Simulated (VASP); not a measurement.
# IrPt (R-3m) in VASP: further runs

The runs below take IrPt through single point, with PBEsol.

All numbers are computed with VASP 6.6.1; they aren't measurements. Logs are shortened: lines on timing, memory, paths and dates and some standing lists are left out, and cuts for length are marked.

## (1) The cell of the first run

It takes space group R-3m (No. 166, trigonal). The conventional cell has a = 2.785 Å, b = 2.785 Å, c = 15.018 Å, α = 90.00°, β = 90.00°, γ = 120.00°. Ir (site symmetry -3m) has 6 Ir at 2.78 Å and 6 Pt at 2.97 Å within 3.7 Å. Within 3.7 Å of Pt (site symmetry -3m) lie 6 Pt at 2.78 Å and 6 Ir at 2.97 Å.

## (2) Single point, PBEsol (strain +0.1125 x Voigt [0, 0, 1, 0, 0, 0])

The input, INCAR:

```
SYSTEM = IrPt
ALGO     = Normal         ! electronic algorithm
EDIFF    = 1E-6           ! SCF threshold, eV
ENCUT    = 520            ! plane-wave cutoff, eV
GGA      = PS             ! functional
ISIF     = 2              ! what is computed and relaxed
ISMEAR   = 0              ! smearing method
LASPH    = .TRUE.         ! aspherical terms in the spheres
LCHARG   = .FALSE.        ! write CHGCAR
LREAL    = .FALSE.        ! projectors in reciprocal space
LWAVE    = .FALSE.        ! write WAVECAR
NBANDS   = 16             ! bands
NELM     = 100            ! most SCF steps
PREC     = Accurate       ! precision mode
SIGMA    = 0.15           ! smearing width, eV
```

The input, KPOINTS:

```
k-points
0
G
  12 12 12
  0 0 0
```

The input, POSCAR:

```
IrPt
1.0
    1.3924249017      0.8039168918      5.0059128265
   -1.3924249017      0.8039168918      5.0059128265
    0.0000000000     -1.6078337837      5.0059128265
Ir Pt
1 1
Direct
    0.0000000000      0.0000000000      0.0000000000
    0.5000000000      0.5000000000      0.5000000000
```

Potentials or basis: VASP PAW PBE potentials, release 64 (Ir, Pt).

Command:

```bash
cat potpaw_PBE.64/Ir/POTCAR potpaw_PBE.64/Pt/POTCAR > POTCAR
mpirun -np 1 vasp_std > vasp.out
```

OUTCAR:

```text
SYSTEM = IrPt
   EDIFF = 1E-6
   ENCUT = 520
   GGA = PS
   ISIF = 2
   ISMEAR = 0
   LASPH = .TRUE.
   LREAL = .FALSE.
   NELM = 100
   PREC = Accurate

 ion  position               nearest neighbor table
   1  0.000  0.000  0.000-   2 2.97   2 2.97   2 2.97   2 2.97   2 2.97   2 2.97
   2  0.500  0.500  0.500-   1 2.97   1 2.97   1 2.97   1 2.97   1 2.97   1 2.97

  LATTYP: Found a trigonal (rhomboedric) cell.
 ALAT       =     5.2577840106
 COS(alpha) =     0.8597289410

  Lattice vectors:

 A1 = (   1.3924249017,   0.8039168918,   5.0059128265)
 A2 = (  -1.3924249017,   0.8039168918,   5.0059128265)
 A3 = (   0.0000000000,  -1.6078337837,   5.0059128265)

Analysis of symmetry for initial positions (statically):
=====================================================================
 Subroutine PRICEL returns:
 Original cell was already a primitive cell.

 Routine SETGRP: Setting up the symmetry group for a
 trigonal (rhombohedral) supercell.

 Subroutine GETGRP returns: Found 12 space group operations
 (whereof 12 operations were pure point group operations)
 out of a pool of 12 trial point group operations.

The static configuration has the point symmetry D_3d.

Analysis of symmetry for dynamics (positions and initial velocities):
=====================================================================
 Subroutine PRICEL returns:
 Original cell was already a primitive cell.

 Routine SETGRP: Setting up the symmetry group for a
 trigonal (rhombohedral) supercell.

 Subroutine GETGRP returns: Found 12 space group operations
 (whereof 12 operations were pure point group operations)
 out of a pool of 12 trial point group operations.

The dynamic configuration has the point symmetry D_3d.

 Subroutine INISYM returns: Found 12 space group operations
 (whereof 12 operations are pure point group operations),
 and found     1 'primitive' translations

----------------------------------------------------------------------------------------

                                     Primitive cell

  volume of cell :      33.6215

  direct lattice vectors                    reciprocal lattice vectors
     1.392424902  0.803916892  5.005912827     0.359085793  0.207318279  0.066587922
    -1.392424902  0.803916892  5.005912827    -0.359085793  0.207318279  0.066587922
     0.000000000 -1.607833784  5.005912827     0.000000000 -0.414636558  0.066587922
[... 82 lines left out ...]
   ENCUT  =  520.0 eV  38.22 Ry    6.18 a.u.   9.78  9.78  9.78*2*pi/ulx,y,z
   NELM   =    100;   NELMIN=  2; NELMDL= -5     # of ELM steps
   EDIFF  = 0.1E-05   stopping-criterion for ELM
   LREAL  =      F    real-space projection
   EDIFFG = 0.1E-04   stopping-criterion for IOM
   NSW    =      0    number of steps for IOM
   IBRION =     -1    ionic relax: 0-MD 1-quasi-New 2-CG
   NFREE  =      0    steps in history (QN), initial steepest desc. (CG)
   ISIF   =      2    stress and relaxation
   ISYM   =      2    0-nonsym 1-usesym 2-fastsym
   POTIM  = 0.5000    time-step for ionic-motion
   TEBEG  =    0.0;   TEEND  =   0.0 temperature during run
   PSTRESS=    0.0 pullay stress
   NELECT =      19.0000    total number of electrons
   NUPDOWN=      -1.0000    fix difference up-down
   EMIN   =  10.00;   EMAX   =-10.00  energy-range for DOS
   EFERMI =   0.00;   METHOD = LEGACY
   ISMEAR =     0;   SIGMA  =   0.15  broadening in eV -4-tet -1-fermi 0-gaus
   EFERMI_NEDOS =   21; number of points for ismear=-14 and -15
   IALGO  =     38    algorithm
   IMIX   =      4    mixing-type and parameters
     AMIX     =   0.40;   BMIX     =  1.00
     AMIX_MAG =   1.60;   BMIX_MAG =  1.00
  volume/ion in A,a.u.               =      16.81       113.44
  Fermi-wavevector in a.u.,A,eV,Ry     =   1.353485  2.557716 24.924818  1.831922
  Thomas-Fermi vector in A             =   2.480737
   LORBIT       =      0    0 simple, 1 ext, 2 COOP (PROOUT), +10 PAW based schemes
   GGA     = PS    functional components
   LHFCALC =     F    Hartree Fock is set to
   AEXX    =    0.0000 exact exchange contribution
   IVDW    =     0    specifies the selected vdW correction
   LEPSILON=     F    determine dielectric tensor
   LRPA    =     F    only Hartree local field effects (RPA)
 non-spin polarized calculation
 Gauss-broadening in eV      SIGMA  =   0.15
  energy-cutoff  :      520.00
  volume of cell :       33.62
 maximum number of plane-waves:       921
   NGX = 19   NGY = 19   NGZ = 19

 number of electron      19.0000001 magnetization

 Free energy of the ion-electron system (eV)
  ---------------------------------------------------
  ext. energy  EPLUGINS =         0.00000000
  ---------------------------------------------------
  free energy    TOTEN  =       -15.95700261 eV

  energy without entropy =      -15.90489457  energy(sigma->0) =      -15.93094859

 E-fermi :   8.3386     XC(G=0): -13.0393

 val. band max:        8.3375247501   @ k =  -0.4167  -0.4167   0.2500
 cond. band min:       8.3388408172   @ k =   0.4167   0.0000   0.0000
 fundamental gap:      0.0013160672
 Fermi energy:         8.3386425437

 k-point     1 :       0.0000    0.0000    0.0000
  band No.  band energies     occupation
      1      -0.9761      2.00000
      2       1.5574      2.00000
      3       4.5404      2.00000
      4       5.0276      2.00000
      5       5.0276      2.00000
      6       5.5972      2.00000
[... 433 lines left out ...]
      3       3.7907      2.00000
      4       4.2050      2.00000
      5       5.0517      2.00000
      6       5.0804      2.00000
[... 8 lines left out ...]
     15      18.9754      0.00000
     16      20.5831      0.00000

 [... further k-points ...]

------------------------ aborting loop because EDIFF is reached ----------------------------------------

  FORCE on cell =-STRESS in cart. coord.  units (eV):
  Direction    XX          YY          ZZ          XY          YZ          ZX
  --------------------------------------------------------------------------------------
  -------------------------------------------------------------------------------------
  Total       -5.3531073     -5.3531073     -8.2780344      0.0000000      0.0000000      0.0000000
  in kB     -255.0933056   -255.0933056   -394.4757782      0.0000000      0.0000000      0.0000000
  external PRESSURE =    -301.5541298 kB  Pullay stress =       0.0000000 kB

 VOLUME and BASIS-vectors are now :
 -----------------------------------------------------------------------------
  energy-cutoff  :      520.00
  volume of cell :       33.62
      direct lattice vectors                 reciprocal lattice vectors
     1.392424902  0.803916892  5.005912827     0.359085793  0.207318279  0.066587922
    -1.392424902  0.803916892  5.005912827    -0.359085793  0.207318279  0.066587922
     0.000000000 -1.607833784  5.005912827     0.000000000 -0.414636558  0.066587922

 POSITION                                       TOTAL-FORCE (eV/Angst)
 -----------------------------------------------------------------------------------
      0.00000      0.00000      0.00000         0.000000      0.000000     -0.000000
      0.00000     -0.00000      7.50887        -0.000000     -0.000000      0.000000
 -----------------------------------------------------------------------------------
    total drift:                               -0.000000      0.000000     -0.000000

  FREE ENERGIE OF THE ION-ELECTRON SYSTEM (eV)
  ---------------------------------------------------
  free  energy   TOTEN  =       -15.9570026100 eV

  energy  without entropy=      -15.9048945749  energy(sigma->0) =      -15.93094859
```

OSZICAR:

```text
N       E                     dE             d eps       ncg     rms          rms(c)
DAV:   1     0.117063345046E+03    0.11706E+03   -0.87776E+03  6104   0.110E+03
DAV:   2    -0.138620377099E+02   -0.13093E+03   -0.12002E+03  6168   0.268E+02
DAV:   3    -0.170838560775E+02   -0.32218E+01   -0.31448E+01  8064   0.469E+01
DAV:   4    -0.171164128489E+02   -0.32557E-01   -0.32543E-01  7008   0.440E+00
DAV:   5    -0.171172546472E+02   -0.84180E-03   -0.84179E-03  8200   0.741E-01    0.142E+01
DAV:   6    -0.161338593349E+02    0.98340E+00   -0.21517E+00  7312   0.139E+01    0.750E+00
DAV:   7    -0.167017123394E+02   -0.56785E+00   -0.48230E+00  8080   0.205E+01    0.847E+00
DAV:   8    -0.159630160835E+02    0.73870E+00   -0.24409E+00  7968   0.147E+01    0.204E+00
DAV:   9    -0.159638538272E+02   -0.83774E-03   -0.67112E-02  8024   0.257E+00    0.104E+00
DAV:  10    -0.159571082396E+02    0.67456E-02   -0.20360E-02  7720   0.144E+00    0.251E-01
DAV:  11    -0.159570144191E+02    0.93820E-04   -0.38375E-04  6912   0.175E-01    0.708E-02
DAV:  12    -0.159570029836E+02    0.11436E-04   -0.45648E-05  7664   0.546E-02    0.248E-02
DAV:  13    -0.159570026100E+02    0.37354E-06   -0.63388E-06  7136   0.229E-02
   1 F= -.15957003E+02 E0= -.15930949E+02  d E =-.521080E-01
```

stdout:

```text
POSCAR found type information on POSCAR IrPt
 POSCAR found :  2 types and       2 ions
 scaLAPACK will be used
 -----------------------------------------------------------------------------
|                                                                             |
|                                                                             |
|     You enforced a specific xc type in the INCAR file but a different       |
|     I HOPE YOU KNOW WHAT YOU ARE DOING!                                     |
|                                                                             |
 -----------------------------------------------------------------------------

 LDA part: xc-table for (Slater+PW92), standard interpolation
 POSCAR, INCAR and KPOINTS ok, starting setup
 FFT: planning ... GRIDC
 FFT: planning ... GRID_SOFT
 FFT: planning ... GRID
 WAVECAR not read
 entering main loop
```

Run time: 1.7 min. Hardware: 1 thread of Intel Xeon Platinum 8559C (Emerald Rapids), shared host; peak memory 0.33 GiB.

Results:

```yaml
Free_energy: -15.9570 eV
Pressure: -30.2 GPa
Band_gap_on_the_k_mesh: zero (an odd number of electrons rules out a gap without spin polarisation)
```

Stress tensor (GPa, compression positive):
```
-25.51   0.00   0.00
  0.00 -25.51   0.00
  0.00   0.00 -39.45
```

Caveat: the cell differs from its parent crystal (strain +0.1125 x Voigt [0, 0, 1, 0, 0, 0]); the stress differs along the axes, from -39 to -26 GPa; the PAW data sets were made with another functional, which shifts forces and pressure a little; spin-orbit coupling is left out, which moves the levels of the heavy elements.

## (3) Single point, PBEsol (strain +0.1312 x Voigt [0, 0, 1, 0, 0, 0])

The input, INCAR:

```
PREC = Accurate
ENCUT = 520
EDIFF = 1E-6
ISMEAR = 0
SIGMA = 0.15
LREAL = F
LASPH = T
NELM = 60
ALGO = Fast
ISIF = 2
LWAVE = F
LCHARG = F
GGA = PS
NBANDS = 16
```

The input, KPOINTS:

```
regular mesh
0
Gamma
  12 12 12
```

The input, POSCAR:

```
IrPt
1.0
    1.3924249017      0.8039168918      5.0900571590
   -1.3924249017      0.8039168918      5.0900571590
    0.0000000000     -1.6078337837      5.0900571590
Ir Pt
1 1
Direct
    0.0000000000      0.0000000000      0.0000000000
    0.5000000000      0.5000000000      0.5000000000
```

Potentials or basis: VASP PAW PBE potentials, release 64 (Ir, Pt).

Command:

```bash
cat potpaw_PBE.64/Ir/POTCAR potpaw_PBE.64/Pt/POTCAR > POTCAR
mpirun -np 1 vasp_std > vasp.out
```

Run time: 2.2 min. Hardware: 1 thread of Intel Xeon Platinum 8559C (Emerald Rapids), shared host; peak memory 0.34 GiB.

It converged, with:

* Free energy: -15.8165 eV
* Pressure: -31.6 GPa
* Band gap on the k mesh: zero (an odd number of electrons rules out a gap without spin polarisation)

Stress tensor (GPa, compression positive):
```
-27.16   0.00   0.00
  0.00 -27.16   0.00
  0.00   0.00 -40.34
```

Levels at points of the mesh, in eV from the Fermi level:
| k point | band 7 | band 8 | band 9 | band 10 | band 11 | band 12 | band 13 | band 14 |
| --- | --- | --- | --- | --- | --- | --- | --- | --- |
| (0.00, 0.00, 0.00) | -2.66 | -1.07 | -1.07 | -0.95 | 0.32 | 0.32 | 3.80 | 14.11 |
| (0.50, 0.00, 0.00) | -1.72 | -0.90 | 0.29 | 1.39 | 2.85 | 3.33 | 6.50 | 7.08 |
| (0.50, 0.50, 0.00) | 0.12 | 0.13 | 0.32 | 0.63 | 1.40 | 1.90 | 5.80 | 8.05 |
| (0.50, 0.50, 0.50) | -2.51 | -2.51 | -1.05 | -1.05 | -0.12 | -0.12 | 10.08 | 10.43 |

Caveat: the cell differs from its parent crystal (strain +0.1312 x Voigt [0, 0, 1, 0, 0, 0]); the stress differs along the axes, from -40 to -27 GPa; the PAW data sets were made with another functional, which shifts forces and pressure a little; spin-orbit coupling is left out, which moves the levels of the heavy elements.

## (4) Single point, PBEsol (strain +0.1500 x Voigt [0, 0, 1, 0, 0, 0])

The input, INCAR:

```
PREC = Accurate ; ENCUT = 520
EDIFF = 1E-6 ; ISMEAR = 0
SIGMA = 0.15 ; LREAL = False
LASPH = True ; NELM = 60
ALGO = Fast ; ISIF = 2
LWAVE = False ; LCHARG = False
GGA = PS ; NBANDS = 16
```

KPOINTS is that of step 3.

The input, POSCAR:

```
IrPt
1.0
    1.3924249017      0.8039168918      5.1746514611
   -1.3924249017      0.8039168918      5.1746514611
    0.0000000000     -1.6078337837      5.1746514611
Ir Pt
1 1
Direct
    0.0000000000      0.0000000000      0.0000000000
    0.5000000000      0.5000000000      0.5000000000
```

Potentials or basis: VASP PAW PBE potentials, release 64 (Ir, Pt).

Command:

```bash
cat potpaw_PBE.64/Ir/POTCAR potpaw_PBE.64/Pt/POTCAR > POTCAR
mpirun -np 1 vasp_std > vasp.out
```

OUTCAR:

```text
PREC = Accurate
   ENCUT = 520
   EDIFF = 1E-6
   ISMEAR = 0
   LREAL = False
   LASPH = True
   NELM = 60
   ISIF = 2
   GGA = PS

 ion  position               nearest neighbor table
   1  0.000  0.000  0.000-   2 3.05   2 3.05   2 3.05   2 3.05   2 3.05   2 3.05
   2  0.500  0.500  0.500-   1 3.05   1 3.05   1 3.05   1 3.05   1 3.05   1 3.05

  LATTYP: Found a trigonal (rhomboedric) cell.
 ALAT       =     5.4186850083
 COS(alpha) =     0.8679356048

  Lattice vectors:

[... 644 lines left out ...]
------------------------ aborting loop because EDIFF is reached ----------------------------------------

  FORCE on cell =-STRESS in cart. coord.  units (eV):
  Direction    XX          YY          ZZ          XY          YZ          ZX
  --------------------------------------------------------------------------------------
  -------------------------------------------------------------------------------------
  Total       -6.1956659     -6.1956659     -8.8278887     -0.0000000      0.0000000      0.0000000
  in kB     -285.6164927   -285.6164927   -406.9603897     -0.0000000      0.0000000      0.0000000
  external PRESSURE =    -326.0644584 kB  Pullay stress =       0.0000000 kB

 VOLUME and BASIS-vectors are now :
 -----------------------------------------------------------------------------
  energy-cutoff  :      520.00
  volume of cell :       34.75
      direct lattice vectors                 reciprocal lattice vectors
     1.392424902  0.803916892  5.174651461     0.359085793  0.207318279  0.064416577
    -1.392424902  0.803916892  5.174651461    -0.359085793  0.207318279  0.064416577
     0.000000000 -1.607833784  5.174651461     0.000000000 -0.414636558  0.064416577

 POSITION                                       TOTAL-FORCE (eV/Angst)
 -----------------------------------------------------------------------------------
      0.00000      0.00000      0.00000         0.000000      0.000000     -0.000000
      0.00000     -0.00000      7.76198        -0.000000     -0.000000      0.000000
 -----------------------------------------------------------------------------------
    total drift:                               -0.000000      0.000000     -0.000000

  FREE ENERGIE OF THE ION-ELECTRON SYSTEM (eV)
  ---------------------------------------------------
  free  energy   TOTEN  =       -15.6729775025 eV

  energy  without entropy=      -15.6188368119  energy(sigma->0) =      -15.64590716
```

stdout:

```text
POSCAR found type information on POSCAR IrPt
 POSCAR found :  2 types and       2 ions
 scaLAPACK will be used
 -----------------------------------------------------------------------------
|                                                                             |
|                                                                             |
|     You enforced a specific xc type in the INCAR file but a different       |
|     I HOPE YOU KNOW WHAT YOU ARE DOING!                                     |
|                                                                             |
 -----------------------------------------------------------------------------

 LDA part: xc-table for (Slater+PW92), standard interpolation
 POSCAR, INCAR and KPOINTS ok, starting setup
 FFT: planning ... GRIDC
 FFT: planning ... GRID_SOFT
 FFT: planning ... GRID
 WAVECAR not read
 entering main loop
```

Wall time 2.3 min (1 thread of Intel Xeon Platinum 8559C (Emerald Rapids), shared host); peak memory 0.34 GiB.

What came out:

```
Free energy            : -15.6730 eV
Pressure               : -32.6 GPa
Band gap on the k mesh : zero (an odd number of electrons rules out a gap without spin polarisation)
```

Levels at points of the mesh, in eV from the Fermi level:
| k point | band 6 | band 7 | band 8 | band 9 | band 10 | band 11 | band 12 | band 13 | band 14 | band 15 |
| --- | --- | --- | --- | --- | --- | --- | --- | --- | --- | --- |
| (0.00, 0.00, 0.00) | -2.59 | -2.59 | -1.00 | -1.00 | -0.97 | 0.32 | 0.32 | 3.52 | 13.88 | 15.15 |
| (0.50, 0.00, 0.00) | -2.26 | -1.63 | -0.83 | 0.34 | 1.42 | 2.84 | 3.28 | 6.43 | 7.01 | 11.57 |
| (0.50, 0.50, 0.00) | -0.32 | 0.09 | 0.24 | 0.35 | 0.58 | 1.43 | 1.94 | 5.79 | 7.94 | 9.44 |
| (0.50, 0.50, 0.50) | -3.10 | -2.48 | -2.48 | -0.96 | -0.96 | -0.06 | -0.06 | 9.63 | 9.98 | 16.13 |

Caveat: the cell differs from its parent crystal (strain +0.1500 x Voigt [0, 0, 1, 0, 0, 0]); the stress differs along the axes, from -41 to -29 GPa; the PAW data sets were made with another functional, which shifts forces and pressure a little; spin-orbit coupling is left out, which moves the levels of the heavy elements.

## (5) Summary

| cell | gap on the mesh (eV) | pressure (GPa) |
| --- | --- | --- |
| a = 5.258 Å, angles 30.7°, 2 atoms | none | -30.2 |
| a = 5.338 Å, angles 30.2°, 2 atoms | none | -31.6 |
| a = 5.419 Å, angles 29.8°, 2 atoms | none | -32.6 |

Alike in all rows: task single point; level PBEsol; potentials or basis VASP PAW PBE potentials, release 64 (Ir, Pt); no spin polarisation; k mesh 12 × 12 × 12; cutoff (eV) 520; smearing gaussian 0.15 eV.

Caveats: the PAW data sets were made with another functional, which shifts forces and pressure a little; spin-orbit coupling is left out, which moves the levels of the heavy elements; the stress differs along the axes, from -39 to -26 GPa (at least some runs); the stress differs along the axes, from -40 to -27 GPa (at least some runs); the stress differs along the axes, from -41 to -29 GPa (at least some runs).

Total energies depend on the potentials used, so only differences within one code and one set of settings carry meaning.
